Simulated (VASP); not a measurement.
# Ta3WN4 (P2/m) in VASP: single point with PBE

Aim: the single point of Ta3WN4 with PBE.

Program: VASP 6.6.1. These are calculated values, not measurements. Logs are shortened: lines on timing, memory, paths and dates and some standing lists are left out, and cuts for length are marked.

## 1. The cell of the first run

Symmetry: P2/m, No. 10, monoclinic system. The conventional cell has a = 5.010 Å, b = 2.907 Å, c = 5.880 Å, α = 90.00°, β = 90.09°, γ = 90.00°. Ta (site symmetry 2/m) has 6 N at 2.24 Å and 8 Ta at 2.90 to 2.94 Å within 3.0 Å. Within 2.9 Å of Ta (site symmetry 2/m) lie 6 N at 2.23 Å and 4 Ta at 2.90 Å. Within 2.9 Å of Ta (site symmetry 2/m) lie 6 N at 2.22 to 2.23 Å and 4 W at 2.90 Å. W (site symmetry 2/m) has 6 N at 2.22 Å and 4 Ta at 2.90 Å within 2.9 Å. Within 2.9 Å of N (site symmetry m) lie 2 W at 2.22 Å and 4 Ta at 2.23 to 2.24 Å and 2 N at 2.88 Å. Within 2.9 Å of N (site symmetry m) lie 1 W at 2.22 Å and 5 Ta at 2.22 to 2.24 Å and 2 N at 2.88 Å.

## 2. Single point, PBE

The input, INCAR:

```
SYSTEM = Ta3WN4
ALGO = Normal
EDIFF = 1E-6
ENCUT = 520
GGA = PE
ISIF = 2
ISMEAR = 0
LASPH = .True.
LCHARG = .True.
LELF = .True.
LREAL = .False.
LVHAR = .True.
LWAVE = .False.
NBANDS = 44
NELM = 100
PREC = Accurate
SIGMA = 0.1
```

The input, KPOINTS:

```
k-points
0
Gamma
  12 8 6
  0 0 0
```

The input, POSCAR:

```
Ta3WN4
1.0
   -2.9072743106      0.0000000000      0.0000000000
    0.0000000000     -5.0102471053      0.0039094037
    0.0000000000     -0.0045802245      5.8800497433
Ta W N
3 1 4
Direct
    0.5000000000      0.5000000000      0.0000000000
    0.0000000000      1.0000000000      0.0000000000
    0.5000000000      0.5000000000      0.5000000000
    0.0000000000      1.0000000000      0.5000000000
    0.5000000000      0.1642898176      0.2518968831
    0.0000000000      0.6670674988      0.2511763885
    1.0000000000      0.3329325012      0.7488236115
    0.5000000000      0.8357101824      0.7481031169
```

Potentials or basis: VASP PAW PBE potentials, release 64 (Ta_pv, W_sv, N).

The run is started by

```bash
$ cat potpaw_PBE.64/Ta_pv/POTCAR potpaw_PBE.64/W_sv/POTCAR potpaw_PBE.64/N/POTCAR > POTCAR
$ mpirun -np 1 vasp_std > vasp.out
```

OUTCAR:

```text
SYSTEM = Ta3WN4
   EDIFF = 1E-6
   ENCUT = 520
   GGA = PE
   ISIF = 2
   ISMEAR = 0
   LASPH = .True.
   LREAL = .False.
   NELM = 100
   PREC = Accurate

 ion  position               nearest neighbor table
   1  0.500  0.500  0.000-   6 2.24   7 2.24   6 2.24   7 2.24   5 2.24   8 2.24   2 2.90   2 2.90
                             2 2.90   2 2.90   3 2.94   3 2.94
   2  0.000  0.000  0.000-   6 2.23   7 2.23   5 2.23   8 2.23   5 2.23   8 2.23   1 2.90   1 2.90
                             1 2.90   1 2.90   4 2.94   4 2.94
   3  0.500  0.500  0.500-   6 2.22   7 2.22   6 2.22   7 2.22   5 2.23   8 2.23   4 2.90   4 2.90
                             4 2.90   4 2.90   1 2.94   1 2.94
   4  0.000  0.000  0.500-   5 2.22   8 2.22   5 2.22   8 2.22   7 2.22   6 2.22   3 2.90   3 2.90
                             3 2.90   3 2.90   2 2.94   2 2.94
   5  0.500  0.164  0.252-   4 2.22   4 2.22   3 2.23   2 2.23   2 2.23   1 2.24
   6  0.000  0.667  0.251-   4 2.22   3 2.22   3 2.22   2 2.23   1 2.24   1 2.24
   7  0.000  0.333  0.749-   4 2.22   3 2.22   3 2.22   2 2.23   1 2.24   1 2.24
   8  0.500  0.836  0.748-   4 2.22   4 2.22   3 2.23   2 2.23   2 2.23   1 2.24

  LATTYP: Found a simple monoclinic cell.
 ALAT       =     5.0102486305
 B/A-ratio  =     0.5802654768
 C/A-ratio  =     1.1736047372
 COS(beta)  =    -0.0015592238

  Lattice vectors:

 A1 = (   0.0000000000,  -5.0102471053,   0.0039094037)
 A2 = (  -2.9072743106,   0.0000000000,   0.0000000000)
 A3 = (   0.0000000000,   0.0045802245,  -5.8800497433)

Analysis of symmetry for initial positions (statically):
=====================================================================
 Subroutine PRICEL returns:
 Original cell was already a primitive cell.

 Routine SETGRP: Setting up the symmetry group for a
 simple monoclinic supercell.

 Subroutine GETGRP returns: Found  4 space group operations
 (whereof  4 operations were pure point group operations)
 out of a pool of  4 trial point group operations.

The static configuration has the point symmetry C_2h.

Analysis of symmetry for dynamics (positions and initial velocities):
=====================================================================
 Subroutine PRICEL returns:
 Original cell was already a primitive cell.

 Routine SETGRP: Setting up the symmetry group for a
 simple monoclinic supercell.

 Subroutine GETGRP returns: Found  4 space group operations
 (whereof  4 operations were pure point group operations)
 out of a pool of  4 trial point group operations.

The dynamic configuration has the point symmetry C_2h.

 Subroutine INISYM returns: Found  4 space group operations
 (whereof  4 operations are pure point group operations),
 and found     1 'primitive' translations

----------------------------------------------------------------------------------------

                                     Primitive cell

  volume of cell :      85.6497

  direct lattice vectors                    reciprocal lattice vectors
    -2.907274311  0.000000000  0.000000000    -0.343964791  0.000000000  0.000000000
     0.000000000 -5.010247105  0.003909404     0.000000000 -0.199591075 -0.000155470
     0.000000000 -0.004580224  5.880049743     0.000000000  0.000132700  0.170066692

  length of vectors
     2.907274311  5.010248631  5.880051527     0.343964791  0.199591136  0.170066744

  position of ions in fractional coordinates (direct lattice)
     0.500000000  0.500000000  0.000000000
     0.000000000  0.000000000  0.000000000
     0.500000000  0.500000000  0.500000000
     0.000000000  0.000000000  0.500000000
     0.500000000  0.164289818  0.251896883
     0.000000000  0.667067499  0.251176388
     0.000000000  0.332932501  0.748823612
     0.500000000  0.835710182  0.748103117

  ion indices of the primitive-cell ions
   primitive index   ion index
                 1           1
                 2           2
                 3           3
                 4           4
                 5           5
                 6           6
                 7           7
                 8           8

----------------------------------------------------------------------------------------

 KPOINTS: k-points

Automatic generation of k-mesh.
 Grid dimensions read from file:
 generate k-points for:   12    8    6

 Generating k-lattice:

  Cartesian coordinates                     Fractional coordinates (reciprocal lattice)
    -0.028663733  0.000000000  0.000000000     0.083333333  0.000000000  0.000000000
     0.000000000 -0.024948884 -0.000019434     0.000000000  0.125000000  0.000000000
     0.000000000  0.000022117  0.028344449     0.000000000  0.000000000  0.166666667

  Length of vectors
     0.028663733  0.024948892  0.028344457

  Shift w.r.t. Gamma in fractional coordinates (k-lattice)
     0.000000000  0.000000000  0.000000000

 Subroutine IBZKPT returns following result:
 ===========================================

 Found    182 irreducible k-points:

 Following reciprocal coordinates:
            Coordinates               Weight
  0.000000  0.000000  0.000000      1.000000
  0.083333  0.000000  0.000000      2.000000
  0.166667  0.000000  0.000000      2.000000
  0.250000  0.000000  0.000000      2.000000
  0.333333  0.000000  0.000000      2.000000
  0.416667  0.000000  0.000000      2.000000
[... 16 lines left out ...]
  0.083333  0.375000  0.000000      4.000000
  0.166667  0.375000  0.000000      4.000000
 [... further k-points ...]
   k-points           NKPTS =    182   k-points in BZ     NKDIM =    182   number of bands    NBANDS=     44
   number of dos      NEDOS =    301   number of ions     NIONS =      8
   total plane-waves  NPLWV =  46080
   dimension x,y,z NGX =    24 NGY =   40 NGZ =   48
   dimension x,y,z NGXF=    48 NGYF=   80 NGZF=   96
   ions per type =               3   1   4
   NGX,Y,Z   is equivalent  to a cutoff of  13.72, 13.27, 13.57 a.u.
   NGXF,Y,Z  is equivalent  to a cutoff of  27.45, 26.54, 27.14 a.u.
 SYSTEM =  Ta3WN4
   PREC   = accura    normal or accurate (medium, high low for compatibility)
   ISTART =      0    job   : 0-new  1-cont  2-samecut
   ICHARG =      2    charge: 1-file 2-atom 10-const
   ISPIN  =      1    spin polarized calculation?
   LNONCOLLINEAR =      F non collinear calculations
   LSORBIT =      F    spin-orbit coupling
   LASPH  =      T    aspherical Exc in radial PAW
   ENCUT  =  520.0 eV  38.22 Ry    6.18 a.u.   5.41  9.32 10.93*2*pi/ulx,y,z
   NELM   =    100;   NELMIN=  2; NELMDL= -5     # of ELM steps
   EDIFF  = 0.1E-05   stopping-criterion for ELM
   LREAL  =      F    real-space projection
   EDIFFG = 0.1E-04   stopping-criterion for IOM
   NSW    =      0    number of steps for IOM
   IBRION =     -1    ionic relax: 0-MD 1-quasi-New 2-CG
   NFREE  =      0    steps in history (QN), initial steepest desc. (CG)
   ISIF   =      2    stress and relaxation
   ISYM   =      2    0-nonsym 1-usesym 2-fastsym
   POTIM  = 0.5000    time-step for ionic-motion
   TEBEG  =    0.0;   TEEND  =   0.0 temperature during run
   PSTRESS=    0.0 pullay stress
   NELECT =      67.0000    total number of electrons
   NUPDOWN=      -1.0000    fix difference up-down
   EMIN   =  10.00;   EMAX   =-10.00  energy-range for DOS
   EFERMI =   0.00;   METHOD = LEGACY
   ISMEAR =     0;   SIGMA  =   0.10  broadening in eV -4-tet -1-fermi 0-gaus
   EFERMI_NEDOS =   21; number of points for ismear=-14 and -15
   IALGO  =     38    algorithm
   IMIX   =      4    mixing-type and parameters
     AMIX     =   0.40;   BMIX     =  1.00
     AMIX_MAG =   1.60;   BMIX_MAG =  1.00
  volume/ion in A,a.u.               =      10.71        72.25
  Fermi-wavevector in a.u.,A,eV,Ry     =   1.508428  2.850515 30.958068  2.275354
  Thomas-Fermi vector in A             =   2.618883
   LORBIT       =      0    0 simple, 1 ext, 2 COOP (PROOUT), +10 PAW based schemes
   GGA     = PE    functional components
   LHFCALC =     F    Hartree Fock is set to
   AEXX    =    0.0000 exact exchange contribution
   IVDW    =     0    specifies the selected vdW correction
   LEPSILON=     F    determine dielectric tensor
   LRPA    =     F    only Hartree local field effects (RPA)
 non-spin polarized calculation
 Gauss-broadening in eV      SIGMA  =   0.10
  energy-cutoff  :      520.00
  volume of cell :       85.65
 maximum number of plane-waves:      2332
 NGX is ok and might be reduce to    24
   NGX = 11   NGY = 19   NGZ = 21

 number of electron      67.0000001 magnetization

 Free energy of the ion-electron system (eV)
  ---------------------------------------------------
  ext. energy  EPLUGINS =         0.00000000
  ---------------------------------------------------
  free energy    TOTEN  =       -87.78806045 eV

  energy without entropy =      -87.77574947  energy(sigma->0) =      -87.78190496

 E-fermi :   9.3044     XC(G=0): -13.4468

 val. band max:        9.2995335619   @ k =   0.2500  -0.1250   0.1667
 cond. band min:       9.3061156086   @ k =   0.0000   0.0000   0.0000
 fundamental gap:      0.0065820467
 Fermi energy:         9.3044093175

 k-point     1 :       0.0000    0.0000    0.0000
  band No.  band energies     occupation
      1     -65.6846      2.00000
      2     -30.1105      2.00000
      3     -29.9563      2.00000
      4     -29.6443      2.00000
      5     -26.4824      2.00000
      6     -26.3940      2.00000
[... 36 lines left out ...]
     43      13.4847      0.00000
     44      14.0235      0.00000

 k-point     2 :       0.0833    0.0000    0.0000
  band No.  band energies     occupation
      1     -65.6827      2.00000
      2     -30.1051      2.00000
      3     -29.9494      2.00000
      4     -29.6823      2.00000
      5     -26.4591      2.00000
      6     -26.3837      2.00000
[... 36 lines left out ...]
     43      12.8789      0.00000
     44      14.0679      0.00000

 k-point     3 :       0.1667    0.0000    0.0000
  band No.  band energies     occupation
      1     -65.6775      2.00000
      2     -30.0902      2.00000
      3     -29.9305      2.00000
      4     -29.7849      2.00000
      5     -26.3918      2.00000
      6     -26.3552      2.00000
[... 36 lines left out ...]
     43      13.4572      0.00000
     44      14.1056      0.00000

 k-point     4 :       0.2500    0.0000    0.0000
  band No.  band energies     occupation
      1     -65.6704      2.00000
      2     -30.0699      2.00000
      3     -29.9226      2.00000
      4     -29.9044      2.00000
      5     -26.3163      2.00000
      6     -26.2866      2.00000
[... 882 lines left out ...]
     43      12.6445      0.00000
     44      12.8762      0.00000

 k-point    23 :       0.0833    0.3750    0.0000
  band No.  band energies     occupation
      1     -65.6828      2.00000
      2     -30.1032      2.00000
      3     -29.9165      2.00000
      4     -29.6819      2.00000
      5     -26.3706      2.00000
      6     -26.1674      2.00000
[... 36 lines left out ...]
     43      13.1269      0.00000
     44      13.3238      0.00000

 k-point    24 :       0.1667    0.3750    0.0000
  band No.  band energies     occupation
      1     -65.6776      2.00000
      2     -30.0887      2.00000
      3     -29.9071      2.00000
      4     -29.7879      2.00000
      5     -26.3442      2.00000
      6     -26.1813      2.00000
[... 36 lines left out ...]
     43      13.6392      0.00000
     44      13.8733      0.00000

 [... further k-points ...]
[... 5 lines left out ...]
  --------------------------------------------------------------------------------------
  -------------------------------------------------------------------------------------
  Total        0.4374476      0.4227144      0.5143898      0.0000000     -0.0071546      0.0000000
  in kB        8.1829649      7.9073649      9.6222598      0.0000000     -0.1338352      0.0000000
  external PRESSURE =       8.5708632 kB  Pullay stress =       0.0000000 kB

 VOLUME and BASIS-vectors are now :
 -----------------------------------------------------------------------------
  energy-cutoff  :      520.00
  volume of cell :       85.65
      direct lattice vectors                 reciprocal lattice vectors
    -2.907274311  0.000000000  0.000000000    -0.343964791  0.000000000  0.000000000
     0.000000000 -5.010247105  0.003909404     0.000000000 -0.199591075 -0.000155470
     0.000000000 -0.004580224  5.880049743     0.000000000  0.000132700  0.170066692

 POSITION                                       TOTAL-FORCE (eV/Angst)
 -----------------------------------------------------------------------------------
     -1.45364     -2.50512      0.00195         0.000000     -0.000000      0.000000
      0.00000      0.00000      0.00000         0.000000     -0.000000      0.000000
     -1.45364     -2.50741      2.94198         0.000000     -0.000000      0.000000
      0.00000     -0.00229      2.94002         0.000000      0.000000      0.000000
     -1.45364     -0.82429      1.48181         0.000000     -0.003463     -0.011108
      0.00000     -3.34332      1.47954         0.000000      0.003647     -0.006461
      0.00000     -1.67150      4.40442         0.000000     -0.003647      0.006461
     -1.45364     -4.19054      4.40215         0.000000      0.003463      0.011108
 -----------------------------------------------------------------------------------
    total drift:                               -0.000000      0.000000     -0.000000

  FREE ENERGIE OF THE ION-ELECTRON SYSTEM (eV)
  ---------------------------------------------------
  free  energy   TOTEN  =       -87.7880604485 eV

  energy  without entropy=      -87.7757494652  energy(sigma->0) =      -87.78190496
```

It took 6 min on 1 thread of Intel Xeon 6975P-C (Granite Rapids), shared host; peak memory 0.63 GiB.

Results:

- Free energy: -87.7881 eV
- Pressure: 0.9 GPa
- Largest force: 0.012 eV/Å

Forces on the atoms (eV/Å):
```
Ta   0.000  0.000  0.000
Ta   0.000  0.000  0.000
Ta   0.000  0.000  0.000
W    0.000  0.000  0.000
N    0.000 -0.003 -0.011
N    0.000  0.004 -0.006
N    0.000 -0.004  0.006
N    0.000  0.003  0.011
```

Stress tensor (GPa, compression positive):
```
 0.82  0.00  0.00
 0.00  0.79 -0.01
 0.00 -0.01  0.96
```

Levels at points of the mesh, in eV from the Fermi level:
```
           k point  band 30  band 31  band 32  band 33  band 34  band 35  band 36  band 37
(0.00, 0.00, 0.00)    -2.57    -2.26    -2.23    -0.83    -0.66     0.00     0.15     1.85
(0.50, 0.00, 0.00)    -1.42    -1.29    -0.91    -0.81     0.03     0.26     0.30     0.85
(0.00, 0.50, 0.00)    -3.30    -3.27    -1.27    -0.79     0.33     0.63     0.83     1.71
(0.50, 0.50, 0.00)    -3.09    -3.05    -2.66    -2.50     2.05     2.48     3.15     3.51
(0.00, 0.00, 0.50)    -2.80    -2.49    -1.22    -0.94     0.10     0.32     0.77     0.87
(0.50, 0.00, 0.50)    -1.60    -1.53    -1.17    -1.13     0.40     0.91     1.04     1.10
(0.00, 0.50, 0.50)    -2.64    -2.06    -1.94    -1.91     0.26     0.64     0.98     0.99
(0.50, 0.50, 0.50)    -2.86    -2.75    -2.53    -2.50     2.78     3.57     3.61     3.66
```

Caveat: spin-orbit coupling is left out, which moves the levels of the heavy elements.
